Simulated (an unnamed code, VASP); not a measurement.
# Au (Gold) in two plane-wave programs, part 2 of 2

Wanted: the spread between two codes on one cell, functional and k mesh.  The structure shown is frame 150 of VASP's trajectory.

VASP 6.6.1 and the unnamed code.

So far: Set-up; VASP: dynamics, PBE.

**3. The unnamed code: single point, PBE**

Level of this step: the unnamed code beside VASP: Kohn-Sham DFT, plane waves, PBE (unnamed code).

The unnamed code runs on its default PAW (the set named soft_2) files.

The same cell, functional, mesh and smearing now go to the unnamed code, which takes its cutoff from its data sets.

File input.yaml:

```yaml
crystal:
  lattice:
    - [0.0, 6.234534, 6.234534]
    - [6.234534, 0.0, 6.234534]
    - [6.234534, 6.234534, 0.0]
  atoms:
    - { symbol: Au, position: [0.0093338572, 0.0082064273, 0.9879972986] }
    - { symbol: Au, position: [0.9238759465, 0.0011205328, 0.3611791996] }
    - { symbol: Au, position: [0.0103920678, 0.0086921813, 0.6645217269] }
    - { symbol: Au, position: [0.021124177, 0.2841542928, 0.0257671864] }
    - { symbol: Au, position: [0.9889613241, 0.3633878651, 0.3046136247] }
    - { symbol: Au, position: [0.009493813, 0.3688698305, 0.6136894113] }
    - { symbol: Au, position: [0.0609160203, 0.6390381382, 0.991192766] }
    - { symbol: Au, position: [0.9608834437, 0.6899809192, 0.3338514956] }
    - { symbol: Au, position: [0.9587042913, 0.6933037016, 0.6686186169] }
    - { symbol: Au, position: [0.3420501035, 0.9816048802, 0.0061157738] }
    - { symbol: Au, position: [0.2855548626, 0.0067391564, 0.3525221773] }
    - { symbol: Au, position: [0.3296452469, 0.9772051127, 0.659282875] }
    - { symbol: Au, position: [0.3396396587, 0.330004135, 0.986455764] }
    - { symbol: Au, position: [0.3098440878, 0.3315927862, 0.32605797] }
    - { symbol: Au, position: [0.3474829073, 0.3004142731, 0.6985147567] }
    - { symbol: Au, position: [0.3841681672, 0.6900907911, 0.9728418355] }
    - { symbol: Au, position: [0.2664167041, 0.6472571968, 0.383442291] }
    - { symbol: Au, position: [0.3896370603, 0.6506916956, 0.6549507148] }
    - { symbol: Au, position: [0.7523072294, 0.9252776551, 0.9884628105] }
    - { symbol: Au, position: [0.6541772007, 0.0261822295, 0.293440055] }
    - { symbol: Au, position: [0.6578786803, 0.0015568124, 0.6977509466] }
    - { symbol: Au, position: [0.6273800897, 0.3682632094, 0.0085461881] }
    - { symbol: Au, position: [0.6090045383, 0.3472114355, 0.3606457997] }
    - { symbol: Au, position: [0.6886988667, 0.321247827, 0.6943998541] }
    - { symbol: Au, position: [0.7358123318, 0.6495733282, 0.9929006723] }
    - { symbol: Au, position: [0.6828353972, 0.6670847412, 0.3056944593] }
    - { symbol: Au, position: [0.65378086, 0.7212487734, 0.6665436422] }
hamiltonian:
  xc: pbe
  pseudopotentials: { kind: paw }
kpoints:
  mp_grid: { grid: [2, 2, 2] }
scf:
  occupations: { method: fermi_dirac, width: 0.2758 }
  n_extra_bands: 10
output:
  forces: true
  stress: true
  eigenvalues: true
  write_density: true
  write_potential: true
  elf: true
  volumetric_format: npy
```

Run with:

```sh
$ dft run input.yaml --threads 4 --pin off --max-ram 18432MiB --backend cpu --events-out ev --progress --plain --runs-dir out
```

Numbers of over 12 decimals in the logs are rounded to 6 here.

Output:

```text
scf.n_extra_bands = 10 over 257 filled bands (N_el = 513.0): the run solves 267 bands
Engine: dft, aarch64-unknown-linux-gnu
Pseudopotentials: kind: paw
Pseudopotential: Au, paw, valence charge 19, recommended cutoff 420 eV (normal), Au.paw
Functional definition: PBE
  parameter kappa = 0.804
  parameter beta = 0.066725
  exchange = pbe_x(kappa = kappa, mu = beta*pi^2/3)
  correlation = pbe_c(beta = beta)
Crystal: 27 atoms, lattice volume = 484.665 Å³
Basis set: ecut = 420 eV, 9409 PW (Γ), exchange–correlation on 120×120×120 points (8 copies of the dense FFT grid, shifted against one another)
Bands: 267, of which v1, the nominal top of the filled ones, is band 257 counted from 1 (256 counted from 0)
Symmetry: 1 space group operations
Space group: P1 (ITA 1), of the structure as read, at distance tolerance 7.9e-5 Å
k-points: 8
Non-local potential: Au, projectors of the file, l = 0: 3, l = 1: 2, l = 2: 2, l = 3: 1
PAW form: soft (Blöchl's): semilocal exchange-correlation on the pseudo side does not see the compensation charge
PAW one-centre angular grid: Au, 590 points (default); XC on 64 Gauss nodes
Initial density: superposition of atomic densities (neutral atoms: chi_scale 0, normalization atom), corrected by the library's trained network
Initial wavefunctions: pseudopotential atomic-orbital guess
Functional: x = pbe(κ = 0.804, μ = 0.219515), c = pbe(β = 0.066725)
SCF iter   1: F=—  HF=-355025.373928 eV  |F-HF|=—  |Δ(HF+E_count)|=         —  Δρ=2.98e-3  dr2=2.92e-2  ethr=1.77e-3  ⟨swp⟩=4.4  Hψ=6538  notcnv=0
preconditioner: auto → Kerker (q_TF=auto, 2.754 Å⁻¹)  [metal: Δε(μ)=0.074 eV  Ē_g=5.563 eV  σ=0.276 eV  W_gap=0.07  n_scr=168 (ndim 8)  ℏωp=29.1 eV  f_vac=0.000  D(μ)=10.61/eV (n_scr^D=58)]
SCF iter   2: F=—  HF=-355025.398385 eV  |F-HF|=—  |Δ(HF+E_count)|=   2.45e-2  Δρ=1.67e-3  dr2=9.23e-3  ethr=5.69e-6  ⟨swp⟩=2.5  Hψ=3974  notcnv=0
SCF iter   3: F=—  HF=-355025.400526 eV  |F-HF|=—  |Δ(HF+E_count)|=   2.14e-3  Δρ=3.17e-4  dr2=9.64e-4  ethr=1.80e-6  ⟨swp⟩=2.0  Hψ=3335  notcnv=0
SCF iter   4: F=—  HF=-355025.400498 eV  |F-HF|=—  |Δ(HF+E_count)|=   2.81e-5  Δρ=1.12e-4  dr2=1.50e-4  ethr=1.88e-7  ⟨swp⟩=2.1  Hψ=3288  notcnv=0
SCF iter   5: F=—  HF=-355025.400471 eV  |F-HF|=—  |Δ(HF+E_count)|=   2.67e-5  Δρ=4.37e-5  dr2=2.51e-5  ethr=2.93e-8  ⟨swp⟩=2.1  Hψ=3396  notcnv=0
SCF iter   6: F=—  HF=-355025.398659 eV  |F-HF|=—  |Δ(HF+E_count)|=   1.81e-3  Δρ=1.40e-5  dr2=1.86e-6  ethr=4.89e-9  ⟨swp⟩=2.1  Hψ=3426  notcnv=0
SCF iter   7: F=—  HF=-355025.398659 eV  |F-HF|=—  |Δ(HF+E_count)|=   5.22e-8  Δρ=4.86e-6  dr2=1.75e-7  ethr=3.62e-10  ⟨swp⟩=2.0  Hψ=3347  notcnv=0
SCF iter   8: F=-355025.398659 eV  HF=-355025.398659 eV  |F-HF|=2.61e-8  |Δ(HF+E_count)|=   1.42e-8  Δρ=2.23e-6  dr2=4.00e-8  ethr=1.95e-11  ⟨swp⟩=8.4  Hψ=14305  notcnv=0
SCF 1 converged in 8 iterations: F = -355025.398659 eV  dr2 = 4.00e-8
  greatest PAW one-centre occupation: 1.000 electrons in one spin orbital (limit 2), on the Au atom at site 22 (counted from 0), in its partial waves of l = 0
SCF converged after 8 iterations
Free energy (F): -355025.398659 eV
Harris-Foulkes:  -355025.398659 eV  (|F-HF|=2.61e-8)
Internal energy: -355022.747722 eV  (E = F + TS)
E sigma→0 (E₀):  -355024.073190 eV
Entropy (-TS):   -2.650937 eV (-98.183 meV/atom)
Fermi energy:    19.274340 eV
--- Per-component energies (eV) ---
  E_band       = -6232.651817
  E_kinetic    = 16354.873025
  E_local      = -50379.472816  (includes V_loc(G=0)·N_el)
  E_nonlocal   = 2004.856806
  E_hartree    = 21496.488480
  E_xc         = -6161.843200
  E_vxc        = -7438.792470  (∫ρ·V_xc dr)
  E_paw        = -262084.615720  (= ΣΔE_a)
  E_vpaw       = -9767.132271  (= ΣTr[D̂ρ^β])
  E_aug_tail   = 0.038536  (compensation charges beyond the density's cutoff)
  E_ewald      = -76253.072834
  E_smearing   = -2.650937  (= −TS)
  E_closure    = 0.000000  (closes the sum)
  Σ components = -355025.398659   (vs F -355025.398659, Δ=0.00e0)
--- Forces (eV/Å), atoms counted from 1 ---
  atom   1  Au    -0.04952880     0.18027036     0.16873101
  atom   2  Au     0.22978412     0.67310555     2.07836963
  atom   3  Au    -0.08249326    -0.79038195    -0.40406104
  atom   4  Au     0.41071548    -0.95482832     0.23802186
  atom   5  Au    -0.23339865     0.90909509    -1.51811710
  atom   6  Au     1.11286588     1.32807887    -1.08429331
  atom   7  Au    -0.28701624    -0.28147680     1.34339339
  atom   8  Au    -0.54215506    -0.18067492     0.62204946
  atom   9  Au    -1.67629399     1.85984825     1.66935490
  atom  10  Au     1.41566151     0.89384720     0.26850784
  atom  11  Au    -1.70289703    -0.38229792     0.56198403
  atom  12  Au     1.56115977    -0.91453161     1.55192021
  atom  13  Au    -0.35615886     1.55305376    -0.19720853
  atom  14  Au    -0.54757554     0.33825851     0.84209654
  atom  15  Au     0.18137255    -1.62477310    -0.08317433
  atom  16  Au     1.51796014    -0.20980029    -2.59523961
  atom  17  Au    -0.49403008     0.36043284     1.29238328
  atom  18  Au    -0.90860149    -0.83372981    -0.96587379
  atom  19  Au     3.15468328    -1.64735445     1.69493940
  atom  20  Au     0.17555816    -0.98793420    -1.03903104
  atom  21  Au     0.99899427    -0.59535020     0.92040558
  atom  22  Au    -1.19472925     1.67507964     0.32044905
  atom  23  Au    -0.39643871     0.06935309     0.86292001
  atom  24  Au    -0.43776650    -0.52263684    -0.13731696
  atom  25  Au    -0.92141256    -0.07095916    -4.10255686
  atom  26  Au     1.77007243     0.37716025    -2.16276740
  atom  27  Au    -2.69832925    -0.22085671    -0.14587782
  max |Σ_I F_I| component: 8.40e-6 eV/Å
--- Stress (GPa, compression-positive) ---
       14.425068      -0.308780      -1.328553
       -0.308780      10.964913      -0.168707
       -1.328553      -0.168707      12.559170
  P = ⅓ Tr σ = 12.6497 GPa (126.497 kbar)
--- Band table (eV; the first three rows and the last of 8) ---
  k-point 0: bands = [... 253 lower, 17.5376, 17.5590, 17.6071, 17.6560, 17.8315, 21.3375, 21.3573, 21.5129, ... 6 higher]
  k-point 1: bands = [... 253 lower, 18.6833, 18.7551, 18.7892, 18.9946, 19.0068, 20.0552, 20.1261, 20.3299, ... 6 higher]
  k-point 2: bands = [... 253 lower, 18.7666, 18.8138, 18.8847, 18.9312, 19.1121, 20.1103, 20.1963, 20.2677, ... 6 higher]
  k-point 7: bands = [... 253 lower, 18.6822, 18.7484, 18.7954, 19.0123, 19.1663, 20.0553, 20.1069, 20.3122, ... 6 higher]
```

It took 23 s on 4 threads of Arm Neoverse V2, shared host; peak memory 2.7 GiB.

In the SCF lines HF is the Harris–Foulkes energy and dr2 the Hartree energy of the density residual, in eV; the loop may stop once dr2 is under the threshold and the program's other checks hold. Hψ counts applications of the Hamiltonian.

The run ends at a pressure of 12.65 GPa, with forces up to 4.2 eV/Å.

**4. Comparison**

Known differences besides the PAW data sets themselves: the data sets hold 513 valence electrons in the unnamed code (default PAW (the set named soft_2) files) and 297 in VASP; the cutoff is 420 eV in the unnamed code and 220 eV in VASP (PREC = Normal, projectors in real space); VASP leaves aspherical gradient terms in its spheres out (LASPH is not set), the unnamed code keeps them. Total energies have different zeros and are not compared.

Forces on 10 of the 27 atoms, picked by the larger force of the two programs (eV/Å; atoms numbered as in POSCAR):

```tsv
atom	unnamed code x, y, z	VASP x, y, z
Au2	0.230, 0.673, 2.078	0.216, 0.650, 2.027
Au6	1.113, 1.328, -1.084	1.087, 1.283, -1.069
Au9	-1.676, 1.860, 1.669	-1.682, 1.823, 1.672
Au12	1.561, -0.915, 1.552	1.499, -0.923, 1.493
Au16	1.518, -0.210, -2.595	1.484, -0.236, -2.565
Au19	3.155, -1.647, 1.695	3.134, -1.620, 1.710
Au22	-1.195, 1.675, 0.320	-1.196, 1.648, 0.281
Au25	-0.921, -0.071, -4.103	-0.921, -0.039, -4.063
Au26	1.770, 0.377, -2.163	1.755, 0.388, -2.147
Au27	-2.698, -0.221, -0.146	-2.672, -0.242, -0.161
```

The forces differ by 26 meV/Å r.m.s., which is 2.2 % of the r.m.s. force of 1.18 eV/Å (both taken over all components).

**5. Summary of results**

| Property | Result |
| --- | --- |
| r.m.s. force difference (single point, PBE) | 2.2 % of the r.m.s. force |

In words: The r.m.s. force difference is 2.2 % of the r.m.s. force (single point, PBE), within the 3 % picked in this series as the mark of a large difference. How closely two codes agree says nothing of how well the functional describes the real material.

[Lines on the potential files, build, host, timing and source positions are cut from VASP's logs without a mark.]

[Logs are printed without paths, hosts, clocks, repeated set-up lines and the standing remarks that a program may print on its own settings, such as how far it seeks lower states.]

[Hosts, paths, dates, database ids (printed as entryN), source tags and the programs' standing remarks are cut or masked in the printed files.]
